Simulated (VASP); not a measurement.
# LuSi2Ru2 (I4/mmm) in VASP: single point with PBEsol

Aim: the single point of LuSi2Ru2 with PBEsol.

Program: VASP 6.6.1. These are calculated values, not measurements. Logs are shortened: lines on timing, memory, paths and dates and some standing lists are left out, and cuts for length are marked.

## 1. The crystal as given

The structure is tetragonal, space group I4/mmm (No. 139). Conventional cell: a = 4.136 Å, b = 4.136 Å, c = 9.417 Å, α = 90.00°, β = 90.00°, γ = 90.00°. Lu (site symmetry 4/mmm) is surrounded by 8 Ru at 3.13 Å and 10 Si at 3.14 to 3.56 Å. Si (site symmetry 4mm) is surrounded by 1 Si at 2.30 Å and 4 Ru at 2.39 Å. Ru (site symmetry -4m2) has 4 Si at 2.39 Å as nearest neighbours.

## 2. Single point, PBEsol

Input file INCAR:

```
ALGO     = Normal         # electronic algorithm
EDIFF    = 1E-6           # SCF threshold, eV
ENCUT    = 520            # plane-wave cutoff, eV
GGA      = PS             # functional
ISIF     = 2              # what is computed and relaxed
ISMEAR   = 1              # smearing method
LASPH    = T              # aspherical terms in the spheres
LCHARG   = F              # write CHGCAR
LREAL    = F              # projectors in reciprocal space
LWAVE    = F              # write WAVECAR
NBANDS   = 38             # bands
NELM     = 100            # most SCF steps
PREC     = Accurate       # precision mode
SIGMA    = 0.1            # smearing width, eV
```

Input file KPOINTS:

```
k-points
0
Gamma
  6 6 6
```

Input file POSCAR:

```
LuSi2Ru2
1.0
   -2.0678500000      2.0678500000      4.7084500000
    2.0678500000     -2.0678500000      4.7084500000
    2.0678500000      2.0678500000     -4.7084500000
Lu Si Ru
1 2 2
Direct
    0.0000000000      0.0000000000      0.0000000000
    0.3780000000      0.3780000000      0.0000000000
    0.6220000000      0.6220000000      0.0000000000
    0.7500000000      0.2500000000      0.5000000000
    0.2500000000      0.7500000000      0.5000000000
```

Potentials or basis: VASP PAW PBE potentials, release 64 (Lu, Si, Ru_pv).

Command:

```sh
$ cat potpaw_PBE.64/Lu/POTCAR potpaw_PBE.64/Si/POTCAR potpaw_PBE.64/Ru_pv/POTCAR > POTCAR
$ mpirun -np 1 vasp_std > vasp.out
```

OUTCAR:

```text
EDIFF = 1E-6
   ENCUT = 520
   GGA = PS
   ISIF = 2
   ISMEAR = 1
   LASPH = T
   LREAL = F
   NELM = 100
   PREC = Accurate

 ion  position               nearest neighbor table
   1  0.000  0.000  0.000-   4 3.13   5 3.13   4 3.13   5 3.13   4 3.13   5 3.13   4 3.13   5 3.13
                             3 3.14   3 3.14   2 3.14   2 3.14   3 3.14   2 3.14   3 3.14   2 3.14
   2  0.378  0.378  0.000-   3 2.30   4 2.39   5 2.39   5 2.39   4 2.39   1 3.14   1 3.14   1 3.14
                             1 3.14
   3  0.622  0.622  0.000-   2 2.30   4 2.39   5 2.39   4 2.39   5 2.39   1 3.14   1 3.14   1 3.14
                             1 3.14
   4  0.750  0.250  0.500-   2 2.39   3 2.39   2 2.39   3 2.39   5 2.92   5 2.92   5 2.92   5 2.92
                             1 3.13   1 3.13   1 3.13   1 3.13
   5  0.250  0.750  0.500-   2 2.39   3 2.39   2 2.39   3 2.39   4 2.92   4 2.92   4 2.92   4 2.92
                             1 3.13   1 3.13   1 3.13   1 3.13

  LATTYP: Found a body centered tetragonal cell.
 ALAT       =     4.1357000000
 C/A-ratio  =     2.2769785042

  Lattice vectors:

 A1 = (  -2.0678500000,   2.0678500000,   4.7084500000)
 A2 = (   2.0678500000,  -2.0678500000,   4.7084500000)
 A3 = (   2.0678500000,   2.0678500000,  -4.7084500000)

Analysis of symmetry for initial positions (statically):
=====================================================================
 Subroutine PRICEL returns:
 Original cell was already a primitive cell.

 Routine SETGRP: Setting up the symmetry group for a
 body centered tetragonal supercell.

 Subroutine GETGRP returns: Found 16 space group operations
 (whereof 16 operations were pure point group operations)
 out of a pool of 16 trial point group operations.

The static configuration has the point symmetry D_4h.

Analysis of symmetry for dynamics (positions and initial velocities):
=====================================================================
 Subroutine PRICEL returns:
 Original cell was already a primitive cell.

 Routine SETGRP: Setting up the symmetry group for a
 body centered tetragonal supercell.

 Subroutine GETGRP returns: Found 16 space group operations
 (whereof 16 operations were pure point group operations)
 out of a pool of 16 trial point group operations.

The dynamic configuration has the point symmetry D_4h.

 Subroutine INISYM returns: Found 16 space group operations
 (whereof 16 operations are pure point group operations),
 and found     1 'primitive' translations

----------------------------------------------------------------------------------------

                                     Primitive cell

  volume of cell :      80.5334

  direct lattice vectors                    reciprocal lattice vectors
    -2.067850000  2.067850000  4.708450000     0.000000000  0.241797036  0.106192059
     2.067850000 -2.067850000  4.708450000     0.241797036  0.000000000  0.106192059
     2.067850000  2.067850000 -4.708450000     0.241797036  0.241797036  0.000000000

  length of vectors
     5.542698679  5.542698679  5.542698679     0.264088167  0.264088167  0.341952647

  position of ions in fractional coordinates (direct lattice)
     0.000000000  0.000000000  0.000000000
     0.378000000  0.378000000  0.000000000
     0.622000000  0.622000000  0.000000000
     0.750000000  0.250000000  0.500000000
     0.250000000  0.750000000  0.500000000

  ion indices of the primitive-cell ions
   primitive index   ion index
                 1           1
                 2           2
                 3           3
                 4           4
                 5           5

----------------------------------------------------------------------------------------

 KPOINTS: k-points

Automatic generation of k-mesh.
 Grid dimensions read from file:
 generate k-points for:    6    6    6

 Generating k-lattice:

  Cartesian coordinates                     Fractional coordinates (reciprocal lattice)
     0.000000000  0.040299506  0.017698676     0.166666667  0.000000000 -0.000000000
     0.040299506  0.000000000  0.017698676     0.000000000  0.166666667 -0.000000000
     0.040299506  0.040299506  0.000000000     0.000000000  0.000000000  0.166666667

  Length of vectors
     0.044014694  0.044014694  0.056992108

  Shift w.r.t. Gamma in fractional coordinates (k-lattice)
     0.000000000  0.000000000  0.000000000

 Subroutine IBZKPT returns following result:
 ===========================================

 Found     30 irreducible k-points:

 Following reciprocal coordinates:
            Coordinates               Weight
  0.000000  0.000000  0.000000      1.000000
  0.166667  0.000000 -0.000000      8.000000
  0.333333 -0.000000  0.000000      8.000000
  0.500000  0.000000  0.000000      4.000000
  0.166667  0.166667  0.000000      8.000000
  0.333333  0.166667 -0.000000     16.000000
[... 16 lines left out ...]
 -0.333333 -0.333333  0.166667      8.000000
 -0.166667 -0.333333  0.166667      8.000000
 [... further k-points ...]
   k-points           NKPTS =     30   k-points in BZ     NKDIM =     30   number of bands    NBANDS=     38
   number of dos      NEDOS =    301   number of ions     NIONS =      5
   total plane-waves  NPLWV =  74088
   dimension x,y,z NGX =    42 NGY =   42 NGZ =   42
   dimension x,y,z NGXF=    84 NGYF=   84 NGZF=   84
   ions per type =               1   2   2
   NGX,Y,Z   is equivalent  to a cutoff of  12.60, 12.60, 12.60 a.u.
   NGXF,Y,Z  is equivalent  to a cutoff of  25.19, 25.19, 25.19 a.u.
 SYSTEM =  unknown system
   PREC   = accura    normal or accurate (medium, high low for compatibility)
   ISTART =      0    job   : 0-new  1-cont  2-samecut
   ICHARG =      2    charge: 1-file 2-atom 10-const
   ISPIN  =      1    spin polarized calculation?
   LNONCOLLINEAR =      F non collinear calculations
   LSORBIT =      F    spin-orbit coupling
   LASPH  =      T    aspherical Exc in radial PAW
   ENCUT  =  520.0 eV  38.22 Ry    6.18 a.u.  10.31 10.31 10.31*2*pi/ulx,y,z
   NELM   =    100;   NELMIN=  2; NELMDL= -5     # of ELM steps
   EDIFF  = 0.1E-05   stopping-criterion for ELM
   LREAL  =      F    real-space projection
   EDIFFG = 0.1E-04   stopping-criterion for IOM
   NSW    =      0    number of steps for IOM
   IBRION =     -1    ionic relax: 0-MD 1-quasi-New 2-CG
   NFREE  =      0    steps in history (QN), initial steepest desc. (CG)
   ISIF   =      2    stress and relaxation
   ISYM   =      2    0-nonsym 1-usesym 2-fastsym
   POTIM  = 0.5000    time-step for ionic-motion
   TEBEG  =    0.0;   TEEND  =   0.0 temperature during run
   PSTRESS=    0.0 pullay stress
   NELECT =      61.0000    total number of electrons
   NUPDOWN=      -1.0000    fix difference up-down
   EMIN   =  10.00;   EMAX   =-10.00  energy-range for DOS
   EFERMI =   0.00;   METHOD = LEGACY
   ISMEAR =     1;   SIGMA  =   0.10  broadening in eV -4-tet -1-fermi 0-gaus
   EFERMI_NEDOS =   21; number of points for ismear=-14 and -15
   IALGO  =     38    algorithm
   IMIX   =      4    mixing-type and parameters
     AMIX     =   0.40;   BMIX     =  1.00
     AMIX_MAG =   1.60;   BMIX_MAG =  1.00
  volume/ion in A,a.u.               =      16.11       108.69
  Fermi-wavevector in a.u.,A,eV,Ry     =   1.492311  2.820060 30.300081  2.226993
  Thomas-Fermi vector in A             =   2.604855
   LORBIT       =      0    0 simple, 1 ext, 2 COOP (PROOUT), +10 PAW based schemes
   GGA     = PS    functional components
   LHFCALC =     F    Hartree Fock is set to
   AEXX    =    0.0000 exact exchange contribution
   IVDW    =     0    specifies the selected vdW correction
   LEPSILON=     F    determine dielectric tensor
   LRPA    =     F    only Hartree local field effects (RPA)
 non-spin polarized calculation
 Methfessel and Paxton  Order N= 1 SIGMA  =   0.10
  energy-cutoff  :      520.00
  volume of cell :       80.53
 maximum number of plane-waves:      2181
 NGX is ok and might be reduce to    42
   NGX = 21   NGY = 21   NGZ = 21

 number of electron      60.9999995 magnetization

 Free energy of the ion-electron system (eV)
  ---------------------------------------------------
  ext. energy  EPLUGINS =         0.00000000
  ---------------------------------------------------
  free energy    TOTEN  =       -41.09722751 eV

  energy without entropy =      -41.09931045  energy(sigma->0) =      -41.09792182

 E-fermi :   8.1808     XC(G=0): -12.3206

 val. band max:        8.0525692241   @ k =  -0.1667   0.1667   0.0000
 cond. band min:       8.2000475064   @ k =  -0.3333   0.3333   0.1667
 fundamental gap:      0.1474782823
 Fermi energy:         8.1807685538

 k-point     1 :       0.0000    0.0000    0.0000
  band No.  band energies     occupation
      1     -47.7827      2.00000
      2     -34.0518      2.00000
      3     -34.0518      2.00000
      4     -33.8577      2.00000
      5     -33.8223      2.00000
      6     -33.8223      2.00000
[... 30 lines left out ...]
     37      12.1352      0.00000
     38      12.6077      0.00000

 k-point     2 :       0.1667    0.0000   -0.0000
  band No.  band energies     occupation
      1     -47.7826      2.00000
      2     -34.0380      2.00000
      3     -34.0366      2.00000
      4     -33.8537      2.00000
      5     -33.8393      2.00000
      6     -33.8378      2.00000
[... 30 lines left out ...]
     37      12.8522      0.00000
     38      13.4428      0.00000

 k-point     3 :       0.3333   -0.0000    0.0000
  band No.  band energies     occupation
      1     -47.7822      2.00000
      2     -33.9993      2.00000
      3     -33.9949      2.00000
      4     -33.8846      2.00000
      5     -33.8802      2.00000
      6     -33.8430      2.00000
[... 30 lines left out ...]
     37      13.5099      0.00000
     38      13.8318      0.00000

 k-point     4 :       0.5000    0.0000    0.0000
  band No.  band energies     occupation
      1     -47.7821      2.00000
      2     -33.9438      2.00000
      3     -33.9434      2.00000
      4     -33.9378      2.00000
      5     -33.9378      2.00000
      6     -33.8291      2.00000
[... 30 lines left out ...]
     37      12.8784      0.00000
     38      13.2176      0.00000
[... 703 lines left out ...]
      4     -33.8847      2.00000
      5     -33.8802      2.00000
      6     -33.8430      2.00000
[... 30 lines left out ...]
     37      12.7999      0.00000
     38      13.2785      0.00000

 k-point    23 :      -0.3333   -0.3333    0.1667
  band No.  band energies     occupation
      1     -47.7825      2.00000
      2     -34.0603      2.00000
      3     -33.9893      2.00000
      4     -33.8890      2.00000
      5     -33.8500      2.00000
      6     -33.8164      2.00000
[... 30 lines left out ...]
     37      12.2427      0.00000
     38      13.8479      0.00000

 k-point    24 :      -0.1667   -0.3333    0.1667
  band No.  band energies     occupation
      1     -47.7826      2.00000
      2     -34.0381      2.00000
      3     -34.0366      2.00000
      4     -33.8535      2.00000
      5     -33.8393      2.00000
      6     -33.8378      2.00000
[... 30 lines left out ...]
     37      13.0795      0.00000
     38      13.4078      0.00000

 [... further k-points ...]

------------------------ aborting loop because EDIFF is reached ----------------------------------------

  FORCE on cell =-STRESS in cart. coord.  units (eV):
  Direction    XX          YY          ZZ          XY          YZ          ZX
  --------------------------------------------------------------------------------------
  -------------------------------------------------------------------------------------
  Total       -2.9994131     -2.9994131     -0.3293078      0.0000000      0.0000000     -0.0000000
  in kB      -59.6720346    -59.6720346     -6.5514372      0.0000000      0.0000000     -0.0000000
  external PRESSURE =     -41.9651688 kB  Pullay stress =       0.0000000 kB

 VOLUME and BASIS-vectors are now :
 -----------------------------------------------------------------------------
  energy-cutoff  :      520.00
  volume of cell :       80.53
      direct lattice vectors                 reciprocal lattice vectors
    -2.067850000  2.067850000  4.708450000     0.000000000  0.241797036  0.106192059
     2.067850000 -2.067850000  4.708450000     0.241797036  0.000000000  0.106192059
     2.067850000  2.067850000 -4.708450000     0.241797036  0.241797036  0.000000000

 POSITION                                       TOTAL-FORCE (eV/Angst)
 -----------------------------------------------------------------------------------
      0.00000      0.00000      0.00000        -0.000000     -0.000000      0.000000
      0.00000      0.00000      3.55959         0.000000      0.000000     -1.667200
      0.00000      0.00000      5.85731         0.000000      0.000000      1.667200
      0.00000      2.06785      2.35423        -0.000000     -0.000000      0.000000
      2.06785      0.00000      2.35423        -0.000000     -0.000000      0.000000
 -----------------------------------------------------------------------------------
    total drift:                               -0.000000     -0.000000      0.000000

  FREE ENERGIE OF THE ION-ELECTRON SYSTEM (eV)
  ---------------------------------------------------
  free  energy   TOTEN  =       -41.0972275125 eV

  energy  without entropy=      -41.0993104464  energy(sigma->0) =      -41.09792182
```

It took 2.6 min on 1 thread of AMD EPYC 7R43 (Zen 3), shared host; peak memory 0.29 GiB.

Results:

```yaml
Free_energy: -41.0972 eV
Pressure: -4.2 GPa
Largest_force: 1.667 eV/Å
Band_gap_on_the_k_mesh: none (metal or under the smearing width)
```

Forces in eV/Å, atoms in the order of the input:
```
Lu   0.000  0.000  0.000
Si   0.000  0.000 -1.667
Si   0.000  0.000  1.667
Ru   0.000  0.000  0.000
Ru   0.000  0.000  0.000
```

Stress tensor (GPa, compression positive):
```
-5.97  0.00  0.00
 0.00 -5.97  0.00
 0.00  0.00 -0.66
```

Levels at points of the mesh, in eV from the Fermi level:
```
           k point  band 28  band 29  band 30  band 31  band 32  band 33
(0.00, 0.00, 0.00)    -0.75    -0.26    -0.26    -0.18     0.15     1.53
(0.50, 0.00, 0.00)    -1.73    -1.66    -0.93    -0.25     0.75     2.89
(0.50, 0.50, 0.00)    -1.94    -1.07    -0.65    -0.50    -0.36     1.79
(0.50, 0.50, 0.50)     0.08     0.29     0.29     0.75     1.53     2.62
```

Caveat: the PAW data sets were made with another functional, which shifts forces and pressure a little. Spin-orbit coupling is left out, which matters for the levels of Lu.
